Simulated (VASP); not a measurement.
# KF: band edges, masses and strain, part 6 of 8

Aim: the gap of KF, the masses at its band edges and their response to strain. The start is a cell from a database of measured crystal structures.

VASP 6.6.1, plane waves and PAW; the level of theory is named at each step.

So far, least gap on mesh and path (eV): step 3 (bands on a dense mesh, PBE) 6.17; step 5 (bands with spin-orbit coupling, PBE, spin-orbit coupling) 6.14; step 8 (bands on the mesh of the strain series, PBE) 6.17.

## Step 10: Bands of the strained cell, strain hydrostatic -0.5 %

Level of this step: PBE; plane waves and PAW (K_sv, F) (VASP).

The gap is read at the strained, relaxed geometry.

File INCAR:

```
SYSTEM = KF
PREC = Accurate
ENCUT = 520
EDIFF = 1E-06
NELM = 100
ISMEAR = 0
SIGMA = 0.02
LREAL = .FALSE.
ALGO = Normal
GGA = PE
NBANDS = 20
LORBIT = 11
LWAVE = .FALSE.
LCHARG = .FALSE.
KPAR = 4
ISIF = 2
```

File POSCAR:

```
KF
1.0
    0.0000000000      2.6584907500      2.6584907500
    2.6584907500      0.0000000000      2.6584907500
    2.6584907500      2.6584907500      0.0000000000
K F
1 1
Direct
    0.0000000000      0.0000000000      0.0000000000
    0.5000000000      0.5000000000      0.5000000000
```

File KPOINTS:

```
Automatic mesh
0
Gamma
10 10 10
0 0 0
```

File KPOINTS_OPT:

```
Line mode
16
Line-mode
Reciprocal
  0.00000000   0.00000000   0.00000000 GAMMA
  0.50000000   0.00000000   0.50000000 X

  0.50000000   0.00000000   0.50000000 X
  0.50000000   0.25000000   0.75000000 W

  0.50000000   0.25000000   0.75000000 W
  0.37500000   0.37500000   0.75000000 K

  0.37500000   0.37500000   0.75000000 K
  0.00000000   0.00000000   0.00000000 GAMMA

  0.00000000   0.00000000   0.00000000 GAMMA
  0.50000000   0.50000000   0.50000000 L

  0.50000000   0.50000000   0.50000000 L
  0.62500000   0.25000000   0.62500000 U

  0.62500000   0.25000000   0.62500000 U
  0.50000000   0.25000000   0.75000000 W

  0.50000000   0.25000000   0.75000000 W
  0.50000000   0.50000000   0.50000000 L

  0.50000000   0.50000000   0.50000000 L
  0.37500000   0.37500000   0.75000000 K

  0.62500000   0.25000000   0.62500000 U
  0.50000000   0.00000000   0.50000000 X
```

Potentials, in the order of the species: K_sv and F (PBE family, release 64).

The run is started by

```bash
> mpirun -np 4 vasp_std
```

What it wrote:

```text
[... set-up lines as in an earlier step ...]
 entering main loop
       N       E                     dE             d eps       ncg     rms          rms(c)
DAV:   1     0.109956589495E+03    0.10996E+03   -0.78500E+03  1880   0.776E+02
DAV:   2    -0.558213633566E+01   -0.11554E+03   -0.10523E+03  2192   0.232E+02
DAV:   3    -0.943486784848E+01   -0.38527E+01   -0.38262E+01  2504   0.372E+01
DAV:   4    -0.954050795557E+01   -0.10564E+00   -0.10558E+00  2516   0.565E+00
DAV:   5    -0.954277514055E+01   -0.22672E-02   -0.22671E-02  2520   0.669E-01    0.635E+00
DAV:   6    -0.831161843613E+01    0.12312E+01   -0.22400E+00  2016   0.112E+01    0.442E+00
DAV:   7    -0.828505917763E+01    0.26559E-01   -0.72677E-02  2200   0.182E+00    0.220E+00
DAV:   8    -0.828004528707E+01    0.50139E-02   -0.40690E-02  2080   0.156E+00    0.265E-01
DAV:   9    -0.828248696028E+01   -0.24417E-02   -0.31058E-03  2376   0.405E-01    0.124E-01
DAV:  10    -0.828327640373E+01   -0.78944E-03   -0.68312E-04  2044   0.175E-01    0.662E-02
DAV:  11    -0.828333994947E+01   -0.63546E-04   -0.59092E-05  2104   0.655E-02    0.259E-02
DAV:  12    -0.828334223150E+01   -0.22820E-05   -0.61934E-06  2132   0.251E-02    0.337E-03
DAV:  13    -0.828334276015E+01   -0.52865E-06   -0.15790E-06  2068   0.959E-03
   1 F= -.82833428E+01 E0= -.82833428E+01  d E =-.440393E-21
 Start KPOINTS_OPT (optional k-point list driver)
k-point batch [1-47\160]
       N       E                     dE             ncg
DAV:   1    -0.342292042629E+04   -0.27923E+05     1880
DAV:   2    -0.884340276706E+04   -0.54205E+04     2288
DAV:   3    -0.902905578120E+04   -0.18565E+03     2500
DAV:   4    -0.903412915691E+04   -0.50734E+01     2532
DAV:   5    -0.903420010694E+04   -0.70950E-01     2492
DAV:   6    -0.903420236902E+04   -0.22621E-02     2488
DAV:   7    -0.903420247982E+04   -0.11080E-03     2180
DAV:   8    -0.903420248582E+04   -0.59996E-05     1604
DAV:   9    -0.903420248606E+04   -0.23649E-06     1504
[...]
k-point batch [142-160\160]
       N       E                     dE             ncg
DAV:   1     0.141611543954E+05   -0.13140E+05      760
DAV:   2     0.119515675979E+05   -0.22096E+04      916
DAV:   3     0.118726520617E+05   -0.78916E+02     1028
DAV:   4     0.118707256877E+05   -0.19264E+01      972
DAV:   5     0.118707096644E+05   -0.16023E-01     1020
DAV:   6     0.118707090862E+05   -0.57814E-03      964
DAV:   7     0.118707090569E+05   -0.29323E-04      912
DAV:   8     0.118707090562E+05   -0.73733E-06      576
```

It took 27 s on 4 MPI ranks of AMD EPYC 7R43, shared host; peak memory 0.66 GiB.

Parts of OUTCAR (step 10):

```text
   NELECT =      16.0000    total number of electrons

 E-fermi :  -2.6386

 k-point     1 :       0.0000    0.0000    0.0000
  band No.  band energies     occupation
    ...
      4     -12.0992      2.00000
      5     -12.0992      2.00000
      6      -2.7633      2.00000
      7      -2.7633      2.00000
      8      -2.7633      2.00000
      9       3.4813      0.00000
     10       7.9572      0.00000
     11       7.9572      0.00000
     12       7.9572      0.00000
     13       9.6493      0.00000
    ...

  Total        0.4617714      0.4617714      0.4617714      0.0000000      0.0000000     -0.0000000
  in kB       19.6880271     19.6880271     19.6880271      0.0000000      0.0000000     -0.0000000
  external PRESSURE =      19.6880271 kB  Pullay stress =       0.0000000 kB

 POSITION                                       TOTAL-FORCE (eV/Angst)
 -----------------------------------------------------------------------------------
      0.00000      0.00000      0.00000         0.000000     -0.000000      0.000000
      2.65849      2.65849      2.65849        -0.000000      0.000000     -0.000000
 -----------------------------------------------------------------------------------
    total drift:                                0.000000      0.000000      0.000000

  FREE ENERGIE OF THE ION-ELECTRON SYSTEM (eV)
  ---------------------------------------------------
  free  energy   TOTEN  =        -8.2833427601 eV

  energy  without entropy=       -8.2833427601  energy(sigma->0) =       -8.28334276

[... 8 parts as in an earlier step ...]

[... 9 further parts left out ...]
```

Numbers from this step:

- bands: 20
- Fermi energy: -2.639 eV
- pressure: 1.969 GPa
- least gap on mesh and path: 6.245 eV
- least direct gap on mesh and path: 6.245 eV

Electronic bands along the path, in eV, zero at the valence-band top; v1 is the highest filled band, c1 the lowest empty one:

```tsv
point	v3	v2	v1	c1	c2	c3	c4
Γ	0.00	0.00	0.00	6.24	10.72	10.72	10.72
0.47 of the way	-0.49	-0.04	-0.04	7.88	9.31	12.04	12.04
X	-0.21	-0.05	-0.05	8.21	10.39	11.93	13.69
0.47 of the way	-0.22	-0.20	-0.09	8.60	10.75	11.22	13.68
W	-0.42	-0.16	-0.16	9.78	9.78	11.28	13.52
0.53 of the way	-0.38	-0.18	-0.17	9.18	10.49	11.21	13.62
K	-0.34	-0.20	-0.19	8.98	10.81	11.16	13.69
0.53 of the way	-0.52	-0.27	-0.08	8.11	9.90	11.58	11.76
Γ	0.00	0.00	0.00	6.24	10.72	10.72	10.72
0.53 of the way	-0.49	-0.20	-0.20	7.94	10.12	11.54	11.54
L	-0.81	-0.36	-0.36	9.13	10.72	12.14	12.14
0.53 of the way	-0.60	-0.30	-0.27	9.37	10.29	11.83	12.66
U	-0.34	-0.20	-0.19	8.98	10.81	11.16	13.69
0.47 of the way	-0.38	-0.18	-0.17	9.18	10.49	11.21	13.62
W	-0.42	-0.16	-0.16	9.78	9.78	11.28	13.52
0.47 of the way	-0.56	-0.28	-0.25	9.49	10.12	11.71	12.89
L	-0.81	-0.36	-0.36	9.13	10.72	12.14	12.14
0.47 of the way	-0.64	-0.31	-0.29	9.34	10.34	11.91	12.54
K	-0.34	-0.20	-0.19	8.98	10.81	11.16	13.69
jump to U	-0.34	-0.20	-0.19	8.98	10.81	11.16	13.69
0.53 of the way	-0.20	-0.13	-0.09	8.41	10.59	11.56	13.70
X	-0.21	-0.05	-0.05	8.21	10.39	11.93	13.69
```

Of the projections kept (K, F), the largest for each band there; the rest of the weight can lie on other orbitals:

```tsv
point	v3	v2	v1	c1	c2	c3	c4
Γ	F 0.99	F 0.99	F 0.99	K 0.70	K 1.00	K 1.00	K 1.00
X	F 0.92	F 0.96	F 0.96	K 1.00	K 0.88	K 0.54	K 1.00
W	F 0.98	F 0.94	F 0.94	K 0.86	K 0.86	K 0.91	K 0.84
K	F 0.96	F 0.97	F 0.93	K 0.89	K 0.77	K 0.88	K 0.93
Γ	F 0.99	F 0.99	F 0.99	K 0.70	K 1.00	K 1.00	K 1.00
L	F 0.97	F 0.98	F 0.98	K 0.62	K 0.85	K 0.90	K 0.90
```

The electronic bands as a text plot (rows in eV, shown from -0.8 to 12.2 only):

```
   12.0 |   +   +++         ++         ++++++        +++++++    +
   11.4 |  +       + +++++++  ++     ++      ++++++++       ++ +
   10.9 |++        ++   +       +++++    ++    +        ++   ++
   10.3 | ++    +++  + + ++    ++   +++++  ++++ ++   +++  +++  ++
    9.8 |   +         +    ++++                   +++
    9.3 |    + +     + ++++++            +++++++++   +++++++++
    8.7 |     ++   ++        +         ++                     +
    8.2 |    +  +++                   +                        ++
    7.6 |   +                 +
    7.1 |  +                   +     +
    6.5 |++                     ++ ++
    6.0 |                         +
    5.4 |
    4.9 |
    4.4 |
    3.8 |
    3.3 |
    2.7 |
    2.2 |
    1.6 |
    1.1 |
    0.6 |
    0.0 |******************************      ********       *****
   -0.5 |  *****    ************     *************************
         Γ       X    W  K        Γ      L     U  W     L   K|U X
```

On this path the gap is direct, 6.25 eV, with the valence top at Γ and the conduction bottom at Γ.

## Step 11: Strained cell, atoms relaxed, strain hydrostatic 0.5 %

Changes to INCAR since step 10:

```diff
@@ -10,3 +10,3 @@
 GGA = PE
-NBANDS = 20
+NBANDS = 14
 LORBIT = 11
@@ -15,2 +15,5 @@
 KPAR = 4
+IBRION = 2
+NSW = 30
 ISIF = 2
+EDIFFG = -0.003
```

File POSCAR:

```
KF
1.0
    0.0000000000      2.6852092500      2.6852092500
    2.6852092500      0.0000000000      2.6852092500
    2.6852092500      2.6852092500      0.0000000000
K F
1 1
Direct
    0.0000000000      0.0000000000      0.0000000000
    0.5000000000      0.5000000000      0.5000000000
```

KPOINTS is that of step 10.

The run is started by

```bash
> mpirun -np 4 vasp_std
```

What it wrote:

```text
[... set-up lines as in an earlier step ...]
 entering main loop
       N       E                     dE             d eps       ncg     rms          rms(c)
DAV:   1     0.110831711497E+03    0.11083E+03   -0.82722E+03  1316   0.111E+03
DAV:   2    -0.480538912599E+01   -0.11564E+03   -0.10575E+03  1696   0.297E+02
DAV:   3    -0.941093453007E+01   -0.46055E+01   -0.45729E+01  1682   0.537E+01
DAV:   4    -0.956082690813E+01   -0.14989E+00   -0.14986E+00  1824   0.873E+00
[...]
DAV:  11    -0.829491746199E+01   -0.15212E-03   -0.16501E-04  1388   0.103E-01    0.182E-02
DAV:  12    -0.829491233171E+01    0.51303E-05   -0.22241E-05  1634   0.412E-02    0.429E-03
DAV:  13    -0.829491268742E+01   -0.35571E-06   -0.38308E-06  1376   0.171E-02
   1 F= -.82949127E+01 E0= -.82949127E+01  d E =-.829491E+01
[...]
reached required accuracy - stopping structural energy minimisation
```

Run time: 7.8 s. Hardware: 4 MPI ranks; peak memory 0.57 GiB.

OUTCAR, selected parts (step 11):

```text
  Total        0.2117181      0.2117181      0.2117181      0.0000000     -0.0000000      0.0000000
  in kB        8.7600005      8.7600005      8.7600005      0.0000000     -0.0000000      0.0000000
  external PRESSURE =       8.7600005 kB  Pullay stress =       0.0000000 kB

 POSITION                                       TOTAL-FORCE (eV/Angst)
 -----------------------------------------------------------------------------------
      0.00000      0.00000      0.00000        -0.000000      0.000000     -0.000000
      2.68521      2.68521      2.68521         0.000000     -0.000000      0.000000
 -----------------------------------------------------------------------------------
    total drift:                                0.000000      0.000000      0.000000

  FREE ENERGIE OF THE ION-ELECTRON SYSTEM (eV)
  ---------------------------------------------------
  free  energy   TOTEN  =        -8.2949126874 eV

  energy  without entropy=       -8.2949126874  energy(sigma->0) =       -8.29491269

[... 2 parts as in an earlier step ...]

[... 2 further parts left out ...]
[key lines of the parts left out:]
E-fermi :  -2.6683
```

The forces vanish from the start, and no atom moves.

## Step 12: Bands of the strained cell, strain hydrostatic 0.5 %

Changes to INCAR since step 11:

```diff
@@ -10,3 +10,3 @@
 GGA = PE
-NBANDS = 14
+NBANDS = 20
 LORBIT = 11
@@ -15,5 +15,2 @@
 KPAR = 4
-IBRION = 2
-NSW = 30
 ISIF = 2
-EDIFFG = -0.003
```

POSCAR is that of step 11.

KPOINTS is that of step 11.

KPOINTS_OPT is that of step 10.

The run is started by

```bash
> mpirun -np 4 vasp_std
```

What it wrote:

```text
[... set-up lines as in an earlier step ...]
 entering main loop
       N       E                     dE             d eps       ncg     rms          rms(c)
DAV:   1     0.111297849050E+03    0.11130E+03   -0.76477E+03  1880   0.765E+02
DAV:   2    -0.546613824455E+01   -0.11676E+03   -0.10674E+03  2192   0.232E+02
DAV:   3    -0.945537359638E+01   -0.39892E+01   -0.39639E+01  2532   0.372E+01
DAV:   4    -0.956117591673E+01   -0.10580E+00   -0.10575E+00  2548   0.555E+00
[...]
DAV:  11    -0.829490976683E+01   -0.66183E-04   -0.62005E-05  2124   0.662E-02    0.257E-02
DAV:  12    -0.829491220160E+01   -0.24348E-05   -0.63599E-06  2148   0.253E-02    0.343E-03
DAV:  13    -0.829491271817E+01   -0.51657E-06   -0.16445E-06  2076   0.974E-03
   1 F= -.82949127E+01 E0= -.82949127E+01  d E =-.105269E-39
 Start KPOINTS_OPT (optional k-point list driver)
k-point batch [1-47\160]
       N       E                     dE             ncg
DAV:   1    -0.361463276190E+04   -0.28256E+05     1880
DAV:   2    -0.893504908319E+04   -0.53204E+04     2288
DAV:   3    -0.911982017800E+04   -0.18477E+03     2496
DAV:   4    -0.912470793366E+04   -0.48878E+01     2536
DAV:   5    -0.912477137472E+04   -0.63441E-01     2524
DAV:   6    -0.912477309997E+04   -0.17252E-02     2516
DAV:   7    -0.912477318874E+04   -0.88768E-04     2196
DAV:   8    -0.912477319264E+04   -0.39090E-05     1544
DAV:   9    -0.912477319283E+04   -0.18835E-06     1504
[...]
k-point batch [142-160\160]
       N       E                     dE             ncg
DAV:   1     0.143379899607E+05   -0.13141E+05      760
DAV:   2     0.122289481355E+05   -0.21090E+04      880
DAV:   3     0.121568354668E+05   -0.72113E+02     1060
DAV:   4     0.121549248079E+05   -0.19107E+01      988
DAV:   5     0.121548980059E+05   -0.26802E-01     1032
DAV:   6     0.121548971344E+05   -0.87147E-03      996
DAV:   7     0.121548970845E+05   -0.49909E-04      892
DAV:   8     0.121548970836E+05   -0.84548E-06      600
```

Elapsed: 28 s, on 4 MPI ranks; peak memory 0.65 GiB; 1.8 min of CPU time.

Parts of OUTCAR (step 12):

```text
  Total        0.2127543      0.2127543      0.2127543      0.0000000      0.0000000     -0.0000000
  in kB        8.8028766      8.8028766      8.8028766      0.0000000      0.0000000     -0.0000000
  external PRESSURE =       8.8028766 kB  Pullay stress =       0.0000000 kB

 POSITION                                       TOTAL-FORCE (eV/Angst)
 -----------------------------------------------------------------------------------
      0.00000      0.00000      0.00000        -0.000000     -0.000000     -0.000000
      2.68521      2.68521      2.68521         0.000000      0.000000      0.000000
 -----------------------------------------------------------------------------------
    total drift:                                0.000000      0.000000      0.000000

  FREE ENERGIE OF THE ION-ELECTRON SYSTEM (eV)
  ---------------------------------------------------
  free  energy   TOTEN  =        -8.2949127182 eV

  energy  without entropy=       -8.2949127182  energy(sigma->0) =       -8.29491272

[... 2 parts as in an earlier step ...]

[... 1 further part left out ...]
[key lines of the parts left out:]
E-fermi :  -2.6627
```

The run ends at a pressure of 0.88 GPa.

## Step 13: Strained cell, atoms relaxed, strain along x -0.5 %

Changes to INCAR since step 12:

```diff
@@ -10,3 +10,3 @@
 GGA = PE
-NBANDS = 20
+NBANDS = 14
 LORBIT = 11
@@ -15,2 +15,5 @@
 KPAR = 4
+IBRION = 2
+NSW = 30
 ISIF = 2
+EDIFFG = -0.003
```

File POSCAR:

```
KF
1.0
    0.0000000000      2.6718500000      2.6718500000
    2.6584907500      0.0000000000      2.6718500000
    2.6584907500      2.6718500000      0.0000000000
K F
1 1
Direct
    0.0000000000      0.0000000000      0.0000000000
    0.5000000000      0.5000000000      0.5000000000
```

KPOINTS is that of step 12.

The run is started by

```bash
> mpirun -np 4 vasp_std
```

What it wrote:

```text
[... set-up lines as in an earlier step ...]
 entering main loop
       N       E                     dE             d eps       ncg     rms          rms(c)
DAV:   1     0.111934096639E+03    0.11193E+03   -0.84013E+03  2856   0.111E+03
DAV:   2    -0.483319573634E+01   -0.11677E+03   -0.10770E+03  3738   0.298E+02
DAV:   3    -0.942514737626E+01   -0.45920E+01   -0.45717E+01  3656   0.533E+01
DAV:   4    -0.954878629011E+01   -0.12364E+00   -0.12361E+00  3878   0.811E+00
[...]
DAV:  11    -0.828793597704E+01   -0.14799E-03   -0.16102E-04  3072   0.103E-01    0.183E-02
DAV:  12    -0.828793093889E+01    0.50382E-05   -0.22305E-05  3516   0.422E-02    0.451E-03
DAV:  13    -0.828793119914E+01   -0.26025E-06   -0.36715E-06  3024   0.170E-02
   1 F= -.82879312E+01 E0= -.82879312E+01  d E =-.828793E+01
[...]
reached required accuracy - stopping structural energy minimisation
```

Run time: 14 s. Hardware: 4 MPI ranks; peak memory 0.66 GiB.

From OUTCAR (step 13):

```text
  Total        0.4261862      0.3527990      0.3527990      0.0000000      0.0000000      0.0000000
  in kB       17.9895642     14.8918501     14.8918501      0.0000000      0.0000000      0.0000000
  external PRESSURE =      15.9244215 kB  Pullay stress =       0.0000000 kB

 POSITION                                       TOTAL-FORCE (eV/Angst)
 -----------------------------------------------------------------------------------
      0.00000      0.00000      0.00000        -0.000000      0.000000     -0.000000
      2.65849      2.67185      2.67185         0.000000      0.000000      0.000000
 -----------------------------------------------------------------------------------
    total drift:                                0.000000      0.000000      0.000000

  FREE ENERGIE OF THE ION-ELECTRON SYSTEM (eV)
  ---------------------------------------------------
  free  energy   TOTEN  =        -8.2879311991 eV

  energy  without entropy=       -8.2879311991  energy(sigma->0) =       -8.28793120

[... 1 part as in an earlier step ...]

[... 3 further parts left out ...]
[key lines of the parts left out:]
E-fermi :  -2.6088
```

The run keeps the 16 symmetry operations of its start, so it cannot find a distortion of lower symmetry.

The forces vanish from the start, and no atom moves.

(Part 6 of 8 ends here.)

[Lines on the potential files, build, host, timing and source positions are cut from VASP's logs without a mark.]

[Logs are printed without paths, hosts, clocks, repeated set-up lines and the standing remarks that a program may print on its own settings, such as how far it seeks lower states.]

[Hosts, paths, dates, database ids (printed as entryN), source tags and the programs' standing remarks are cut or masked in the printed files.]

[In band tables of VASP the shares of atoms and orbitals are scaled to a sum of 1 inside the atoms' spheres.]
